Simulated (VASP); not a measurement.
# TcPt (R-3m) in VASP: notebook

Runs on TcPt. Level: PBEsol. Tasks: single point.

Everything below comes from runs of VASP 6.6.1. Logs are shortened: lines on timing, memory, paths and dates and some standing lists are left out, and cuts for length are marked.

## 1. The cell of the first run

The structure is trigonal, space group R-3m (No. 166). Conventional cell: a = 2.758 Å, b = 2.758 Å, c = 13.689 Å, α = 90.00°, β = 90.00°, γ = 120.00°. Within 3.6 Å of Tc (site symmetry -3m) lie 6 Tc at 2.76 Å and 6 Pt at 2.78 Å. Pt (site symmetry -3m) has 6 Pt at 2.76 Å and 6 Tc at 2.78 Å within 3.6 Å.

## 2. Single point, PBEsol

Input file INCAR:

```
SYSTEM = TcPt
PREC     = Accurate       ! precision mode
ENCUT    = 520            ! plane-wave cutoff, eV
EDIFF    = 1E-7           ! SCF threshold, eV
ISMEAR   = -1             ! smearing method
SIGMA    = 0.15           ! smearing width, eV
LREAL    = .False.        ! projectors in reciprocal space
LASPH    = .True.         ! aspherical terms in the spheres
NELM     = 100            ! most SCF steps
ALGO     = Normal         ! electronic algorithm
ISIF     = 2              ! what is computed and relaxed
LWAVE    = .False.        ! write WAVECAR
LCHARG   = .False.        ! write CHGCAR
GGA      = PS             ! functional
NBANDS   = 18             ! bands
```

Input file KPOINTS:

```
regular mesh
0
Gamma
  14 14 14
  0 0 0
```

Input file POSCAR:

```
TcPt
1.0
    1.3791800000      0.7962700000      4.5628500000
   -1.3791800000      0.7962700000      4.5628500000
    0.0000000000     -1.5925400000      4.5628500000
Tc Pt
1 1
Direct
    0.5000000000      0.5000000000      0.5000000000
    0.0000000000      0.0000000000      0.0000000000
```

Potentials or basis: VASP PAW PBE potentials, release 64 (Tc_pv, Pt).

Run with:

```sh
$ cat potpaw_PBE.64/Tc_pv/POTCAR potpaw_PBE.64/Pt/POTCAR > POTCAR
$ mpirun -np 1 vasp_std > vasp.out
```

OUTCAR:

```text
SYSTEM = TcPt
   PREC = Accurate
   ENCUT = 520
   EDIFF = 1E-7
   ISMEAR = -1
   LREAL = .False.
   LASPH = .True.
   NELM = 100
   ISIF = 2
   GGA = PS

 ion  position               nearest neighbor table
   1  0.500  0.500  0.500-   2 2.78   2 2.78   2 2.78   2 2.78   2 2.78   2 2.78
   2  0.000  0.000  0.000-   1 2.78   1 2.78   1 2.78   1 2.78   1 2.78   1 2.78

  LATTYP: Found a trigonal (rhomboedric) cell.
 ALAT       =     4.8327821705
 COS(alpha) =     0.8371163476

  Lattice vectors:

 A1 = (   1.3791800000,   0.7962700000,   4.5628500000)
 A2 = (  -1.3791800000,   0.7962700000,   4.5628500000)
 A3 = (   0.0000000000,  -1.5925400000,   4.5628500000)

Analysis of symmetry for initial positions (statically):
=====================================================================
 Subroutine PRICEL returns:
 Original cell was already a primitive cell.

 Routine SETGRP: Setting up the symmetry group for a
 trigonal (rhombohedral) supercell.

 Subroutine GETGRP returns: Found 12 space group operations
 (whereof 12 operations were pure point group operations)
 out of a pool of 12 trial point group operations.

The static configuration has the point symmetry D_3d.

Analysis of symmetry for dynamics (positions and initial velocities):
=====================================================================
 Subroutine PRICEL returns:
 Original cell was already a primitive cell.

 Routine SETGRP: Setting up the symmetry group for a
 trigonal (rhombohedral) supercell.

 Subroutine GETGRP returns: Found 12 space group operations
 (whereof 12 operations were pure point group operations)
 out of a pool of 12 trial point group operations.

The dynamic configuration has the point symmetry D_3d.

 Subroutine INISYM returns: Found 12 space group operations
 (whereof 12 operations are pure point group operations),
 and found     1 'primitive' translations

----------------------------------------------------------------------------------------

                                     Primitive cell

  volume of cell :      30.0655

  direct lattice vectors                    reciprocal lattice vectors
[... 79 lines left out ...]
   ISTART =      0    job   : 0-new  1-cont  2-samecut
   ICHARG =      2    charge: 1-file 2-atom 10-const
   ISPIN  =      1    spin polarized calculation?
   LNONCOLLINEAR =      F non collinear calculations
   LSORBIT =      F    spin-orbit coupling
   LASPH  =      T    aspherical Exc in radial PAW
   ENCUT  =  520.0 eV  38.22 Ry    6.18 a.u.   8.99  8.99  8.99*2*pi/ulx,y,z
   NELM   =    100;   NELMIN=  2; NELMDL= -5     # of ELM steps
   EDIFF  = 0.1E-06   stopping-criterion for ELM
   LREAL  =      F    real-space projection
   EDIFFG = 0.1E-05   stopping-criterion for IOM
   NSW    =      0    number of steps for IOM
   IBRION =     -1    ionic relax: 0-MD 1-quasi-New 2-CG
   NFREE  =      0    steps in history (QN), initial steepest desc. (CG)
   ISIF   =      2    stress and relaxation
   ISYM   =      2    0-nonsym 1-usesym 2-fastsym
   POTIM  = 0.5000    time-step for ionic-motion
   TEBEG  =    0.0;   TEEND  =   0.0 temperature during run
   PSTRESS=    0.0 pullay stress
   NELECT =      23.0000    total number of electrons
   NUPDOWN=      -1.0000    fix difference up-down
   EMIN   =  10.00;   EMAX   =-10.00  energy-range for DOS
   EFERMI =   0.00;   METHOD = LEGACY
   ISMEAR =    -1;   SIGMA  =   0.15  broadening in eV -4-tet -1-fermi 0-gaus
   EFERMI_NEDOS =   21; number of points for ismear=-14 and -15
   IALGO  =     38    algorithm
   IMIX   =      4    mixing-type and parameters
     AMIX     =   0.40;   BMIX     =  1.00
     AMIX_MAG =   1.60;   BMIX_MAG =  1.00
  volume/ion in A,a.u.               =      15.03       101.45
  Fermi-wavevector in a.u.,A,eV,Ry     =   1.497251  2.829394 30.500992  2.241760
  Thomas-Fermi vector in A             =   2.609163
   LORBIT       =      0    0 simple, 1 ext, 2 COOP (PROOUT), +10 PAW based schemes
   GGA     = PS    functional components
   LHFCALC =     F    Hartree Fock is set to
   AEXX    =    0.0000 exact exchange contribution
   IVDW    =     0    specifies the selected vdW correction
   LEPSILON=     F    determine dielectric tensor
   LRPA    =     F    only Hartree local field effects (RPA)
 non-spin polarized calculation
  energy-cutoff  :      520.00
  volume of cell :       30.07
 maximum number of plane-waves:       824
   NGX = 17   NGY = 17   NGZ = 17

 number of electron      23.0000003 magnetization

 Free energy of the ion-electron system (eV)
  ---------------------------------------------------
  ext. energy  EPLUGINS =         0.00000000
  ---------------------------------------------------
  free energy    TOTEN  =       -18.38336065 eV

  energy without entropy =      -18.22911286  energy(sigma->0) =      -18.30623675

 E-fermi :  11.7594     XC(G=0): -13.6584

 val. band max:       11.7521540146   @ k =  -0.4286   0.3571  -0.0000
 cond. band min:      11.7695786713   @ k =   0.5000   0.5000   0.1429
 fundamental gap:      0.0174246567
 Fermi energy:        11.7593977681

 k-point     1 :       0.0000    0.0000    0.0000
  band No.  band energies     occupation
      1     -27.4472      2.00000
      2     -26.8155      2.00000
      3     -26.8155      2.00000
      4       2.2392      2.00000
      5       5.2050      2.00000
      6       7.7745      2.00000
[... 481 lines left out ...]
      5       6.5165      2.00000
      6       6.8569      2.00000
[... 10 lines left out ...]
     17      25.7100      0.00000
     18      26.7020      0.00000

 [... further k-points ...]

------------------------ aborting loop because EDIFF is reached ----------------------------------------

  FORCE on cell =-STRESS in cart. coord.  units (eV):
  Direction    XX          YY          ZZ          XY          YZ          ZX
  --------------------------------------------------------------------------------------
  -------------------------------------------------------------------------------------
  Total       -2.3668380     -2.3668384     -2.2448981      0.0000000     -0.0000000      0.0000000
  in kB     -126.1276711   -126.1276887   -119.6295486      0.0000000     -0.0000000      0.0000000
  external PRESSURE =    -123.9616361 kB  Pullay stress =       0.0000000 kB

 VOLUME and BASIS-vectors are now :
 -----------------------------------------------------------------------------
  energy-cutoff  :      520.00
  volume of cell :       30.07
      direct lattice vectors                 reciprocal lattice vectors
     1.379180000  0.796270000  4.562850000     0.362534259  0.209309238  0.073053757
    -1.379180000  0.796270000  4.562850000    -0.362534259  0.209309238  0.073053757
     0.000000000 -1.592540000  4.562850000     0.000000000 -0.418618475  0.073053757

 POSITION                                       TOTAL-FORCE (eV/Angst)
 -----------------------------------------------------------------------------------
      0.00000      0.00000      6.84427        -0.000000      0.000000     -0.000000
      0.00000      0.00000      0.00000         0.000000      0.000000      0.000000
 -----------------------------------------------------------------------------------
    total drift:                                0.000000     -0.000000      0.000000

  FREE ENERGIE OF THE ION-ELECTRON SYSTEM (eV)
  ---------------------------------------------------
  free  energy   TOTEN  =       -18.3833606483 eV

  energy  without entropy=      -18.2291128560  energy(sigma->0) =      -18.30623675
```

OSZICAR:

```text
N       E                     dE             d eps       ncg     rms          rms(c)
DAV:   1     0.195755388826E+03    0.19576E+03   -0.13141E+04 10840   0.123E+03
DAV:   2    -0.156671549657E+02   -0.21142E+03   -0.20647E+03 11258   0.336E+02
DAV:   3    -0.199958453855E+02   -0.43287E+01   -0.42930E+01 11922   0.528E+01
DAV:   4    -0.200213044184E+02   -0.25459E-01   -0.25453E-01 11474   0.421E+00
DAV:   5    -0.200215952726E+02   -0.29085E-03   -0.29085E-03 11372   0.451E-01    0.195E+01
DAV:   6    -0.191301249555E+02    0.89147E+00   -0.98791E+00 11340   0.204E+01    0.123E+01
DAV:   7    -0.188048857842E+02    0.32524E+00   -0.85460E+00 11050   0.179E+01    0.495E+00
DAV:   8    -0.184028090964E+02    0.40208E+00   -0.25972E+00 10892   0.926E+00    0.227E+00
DAV:   9    -0.183888407082E+02    0.13968E-01   -0.16673E-01 11530   0.244E+00    0.666E-01
DAV:  10    -0.183833608001E+02    0.54799E-02   -0.23517E-02 11538   0.101E+00    0.704E-02
DAV:  11    -0.183833635682E+02   -0.27681E-05   -0.37733E-04 11846   0.158E-01    0.378E-02
DAV:  12    -0.183833606630E+02    0.29052E-05   -0.15031E-05 11314   0.348E-02    0.853E-03
DAV:  13    -0.183833608261E+02   -0.16310E-06   -0.14944E-06 11286   0.758E-03    0.223E-03
DAV:  14    -0.183833606450E+02    0.18110E-06   -0.85930E-08  6312   0.227E-03    0.412E-04
DAV:  15    -0.183833606483E+02   -0.32333E-08   -0.24339E-08  5912   0.983E-04
   1 F= -.18383361E+02 E0= -.18306237E+02  d E =-.154248E+00
```

Wall time 3.6 min (1 thread of Intel Xeon Platinum 8259CL at 2.50GHz (Skylake/Cascade Lake), shared host); peak memory 0.33 GiB.

What came out:

* Free energy: -18.3834 eV
* Pressure: -12.4 GPa
* Band gap on the k mesh: zero (an odd number of electrons rules out a gap without spin polarisation)

Caveat: the cell stands under tension; the PAW data sets were made with another functional, which shifts forces and pressure a little; spin-orbit coupling is left out, which moves the levels of the heavy elements.

## 3. Single point, PBEsol

Input file INCAR:

```
PREC = Accurate
ENCUT = 520
EDIFF = 1E-6
ISMEAR = -1
SIGMA = 0.15
LREAL = False
LASPH = True
NELM = 100
ALGO = Normal
ISIF = 2
LWAVE = False
LCHARG = False
GGA = PS
NBANDS = 18
```

Input file KPOINTS:

```
Automatic mesh
0
Gamma
  14 14 14
```

POSCAR is that of step 2.

Potentials or basis: VASP PAW PBE potentials, release 64 (Tc_pv, Pt).

Run with:

```sh
$ cat potpaw_PBE.64/Tc_pv/POTCAR potpaw_PBE.64/Pt/POTCAR > POTCAR
$ mpirun -np 1 vasp_std > vasp.out
```

OUTCAR:

```text
PREC = Accurate
   ENCUT = 520
   EDIFF = 1E-6
   ISMEAR = -1
   LREAL = False
   LASPH = True
   NELM = 100
   ISIF = 2
   GGA = PS

 ion  position               nearest neighbor table
   1  0.500  0.500  0.500-   2 2.78   2 2.78   2 2.78   2 2.78   2 2.78   2 2.78
   2  0.000  0.000  0.000-   1 2.78   1 2.78   1 2.78   1 2.78   1 2.78   1 2.78

  LATTYP: Found a trigonal (rhomboedric) cell.
 ALAT       =     4.8327821705
 COS(alpha) =     0.8371163476

  Lattice vectors:

 A1 = (   1.3791800000,   0.7962700000,   4.5628500000)
 A2 = (  -1.3791800000,   0.7962700000,   4.5628500000)
 A3 = (   0.0000000000,  -1.5925400000,   4.5628500000)

Analysis of symmetry for initial positions (statically):
=====================================================================
 Subroutine PRICEL returns:
 Original cell was already a primitive cell.

 Routine SETGRP: Setting up the symmetry group for a
 trigonal (rhombohedral) supercell.

 Subroutine GETGRP returns: Found 12 space group operations
 (whereof 12 operations were pure point group operations)
 out of a pool of 12 trial point group operations.

The static configuration has the point symmetry D_3d.

Analysis of symmetry for dynamics (positions and initial velocities):
=====================================================================
 Subroutine PRICEL returns:
 Original cell was already a primitive cell.

 Routine SETGRP: Setting up the symmetry group for a
 trigonal (rhombohedral) supercell.

 Subroutine GETGRP returns: Found 12 space group operations
 (whereof 12 operations were pure point group operations)
 out of a pool of 12 trial point group operations.

The dynamic configuration has the point symmetry D_3d.

 Subroutine INISYM returns: Found 12 space group operations
 (whereof 12 operations are pure point group operations),
 and found     1 'primitive' translations
[... 108 lines left out ...]
   EMIN   =  10.00;   EMAX   =-10.00  energy-range for DOS
   EFERMI =   0.00;   METHOD = LEGACY
   ISMEAR =    -1;   SIGMA  =   0.15  broadening in eV -4-tet -1-fermi 0-gaus
   EFERMI_NEDOS =   21; number of points for ismear=-14 and -15
   IALGO  =     38    algorithm
   IMIX   =      4    mixing-type and parameters
     AMIX     =   0.40;   BMIX     =  1.00
     AMIX_MAG =   1.60;   BMIX_MAG =  1.00
  volume/ion in A,a.u.               =      15.03       101.45
  Fermi-wavevector in a.u.,A,eV,Ry     =   1.497251  2.829394 30.500992  2.241760
  Thomas-Fermi vector in A             =   2.609163
   LORBIT       =      0    0 simple, 1 ext, 2 COOP (PROOUT), +10 PAW based schemes
   GGA     = PS    functional components
   LHFCALC =     F    Hartree Fock is set to
   AEXX    =    0.0000 exact exchange contribution
   IVDW    =     0    specifies the selected vdW correction
   LEPSILON=     F    determine dielectric tensor
   LRPA    =     F    only Hartree local field effects (RPA)
 non-spin polarized calculation
  energy-cutoff  :      520.00
  volume of cell :       30.07
 maximum number of plane-waves:       824
   NGX = 17   NGY = 17   NGZ = 17

 number of electron      23.0000003 magnetization

 Free energy of the ion-electron system (eV)
  ---------------------------------------------------
  ext. energy  EPLUGINS =         0.00000000
  ---------------------------------------------------
  free energy    TOTEN  =       -18.38336083 eV

  energy without entropy =      -18.22911815  energy(sigma->0) =      -18.30623949

 E-fermi :  11.7595     XC(G=0): -13.6584

 val. band max:       11.7522710890   @ k =  -0.4286   0.3571  -0.0000
 cond. band min:      11.7697014112   @ k =   0.5000   0.5000   0.1429
 fundamental gap:      0.0174303222
 Fermi energy:        11.7594991977

 k-point     1 :       0.0000    0.0000    0.0000
  band No.  band energies     occupation
      1     -27.4468      2.00000
      2     -26.8152      2.00000
      3     -26.8152      2.00000
      4       2.2392      2.00000
      5       5.2051      2.00000
      6       7.7744      2.00000
[... 481 lines left out ...]
      5       6.5165      2.00000
      6       6.8568      2.00000
[... 10 lines left out ...]
     17      25.7100      0.00000
     18      26.7020      0.00000

 [... further k-points ...]

------------------------ aborting loop because EDIFF is reached ----------------------------------------

  FORCE on cell =-STRESS in cart. coord.  units (eV):
  Direction    XX          YY          ZZ          XY          YZ          ZX
  --------------------------------------------------------------------------------------
  -------------------------------------------------------------------------------------
  Total       -2.3706255     -2.3706258     -2.2447947      0.0000000      0.0000000      0.0000000
  in kB     -126.3295016   -126.3295193   -119.6240414      0.0000000      0.0000000      0.0000000
  external PRESSURE =    -124.0943541 kB  Pullay stress =       0.0000000 kB

 VOLUME and BASIS-vectors are now :
 -----------------------------------------------------------------------------
  energy-cutoff  :      520.00
  volume of cell :       30.07
      direct lattice vectors                 reciprocal lattice vectors
     1.379180000  0.796270000  4.562850000     0.362534259  0.209309238  0.073053757
    -1.379180000  0.796270000  4.562850000    -0.362534259  0.209309238  0.073053757
     0.000000000 -1.592540000  4.562850000     0.000000000 -0.418618475  0.073053757

 POSITION                                       TOTAL-FORCE (eV/Angst)
 -----------------------------------------------------------------------------------
      0.00000      0.00000      6.84427         0.000000     -0.000000      0.000000
      0.00000      0.00000      0.00000        -0.000000      0.000000     -0.000000
 -----------------------------------------------------------------------------------
    total drift:                                0.000000     -0.000000      0.000000

  FREE ENERGIE OF THE ION-ELECTRON SYSTEM (eV)
  ---------------------------------------------------
  free  energy   TOTEN  =       -18.3833608251 eV

  energy  without entropy=      -18.2291181550  energy(sigma->0) =      -18.30623949
```

stdout:

```text
POSCAR found type information on POSCAR TcPt
 POSCAR found :  2 types and       2 ions
 scaLAPACK will be used
 -----------------------------------------------------------------------------
|                                                                             |
|                                                                             |
|     You enforced a specific xc type in the INCAR file but a different       |
|     I HOPE YOU KNOW WHAT YOU ARE DOING!                                     |
|                                                                             |
 -----------------------------------------------------------------------------

 LDA part: xc-table for (Slater+PW92), standard interpolation
 POSCAR, INCAR and KPOINTS ok, starting setup
 FFT: planning ... GRIDC
 FFT: planning ... GRID_SOFT
 FFT: planning ... GRID
 WAVECAR not read
 entering main loop
```

Run time: 3.3 min. Hardware: 1 thread of Intel Xeon Platinum 8259CL at 2.50GHz (Skylake/Cascade Lake), shared host; peak memory 0.33 GiB.

Results:

```yaml
Free_energy: -18.3834 eV
Pressure: -12.4 GPa
Band_gap_on_the_k_mesh: zero (an odd number of electrons rules out a gap without spin polarisation)
```

Stress tensor (GPa, compression positive):
```
-12.63   0.00   0.00
  0.00 -12.63   0.00
  0.00   0.00 -11.96
```

Levels at points of the mesh, in eV from the Fermi level:
| k point | band 10 | band 11 | band 12 | band 13 | band 14 | band 15 |
| --- | --- | --- | --- | --- | --- | --- |
| (0.00, 0.00, 0.00) | -2.74 | -0.60 | -0.60 | -0.13 | 1.56 | 1.56 |
| (0.50, 0.00, 0.00) | -2.06 | -0.19 | -0.14 | 2.77 | 3.43 | 4.52 |
| (0.50, 0.50, 0.00) | -0.09 | 0.61 | 1.47 | 1.98 | 2.53 | 2.81 |
| (0.50, 0.50, 0.50) | -1.85 | -1.85 | -1.43 | -1.43 | 0.76 | 0.76 |

Caveat: the cell stands under tension; the PAW data sets were made with another functional, which shifts forces and pressure a little; spin-orbit coupling is left out, which moves the levels of the heavy elements.
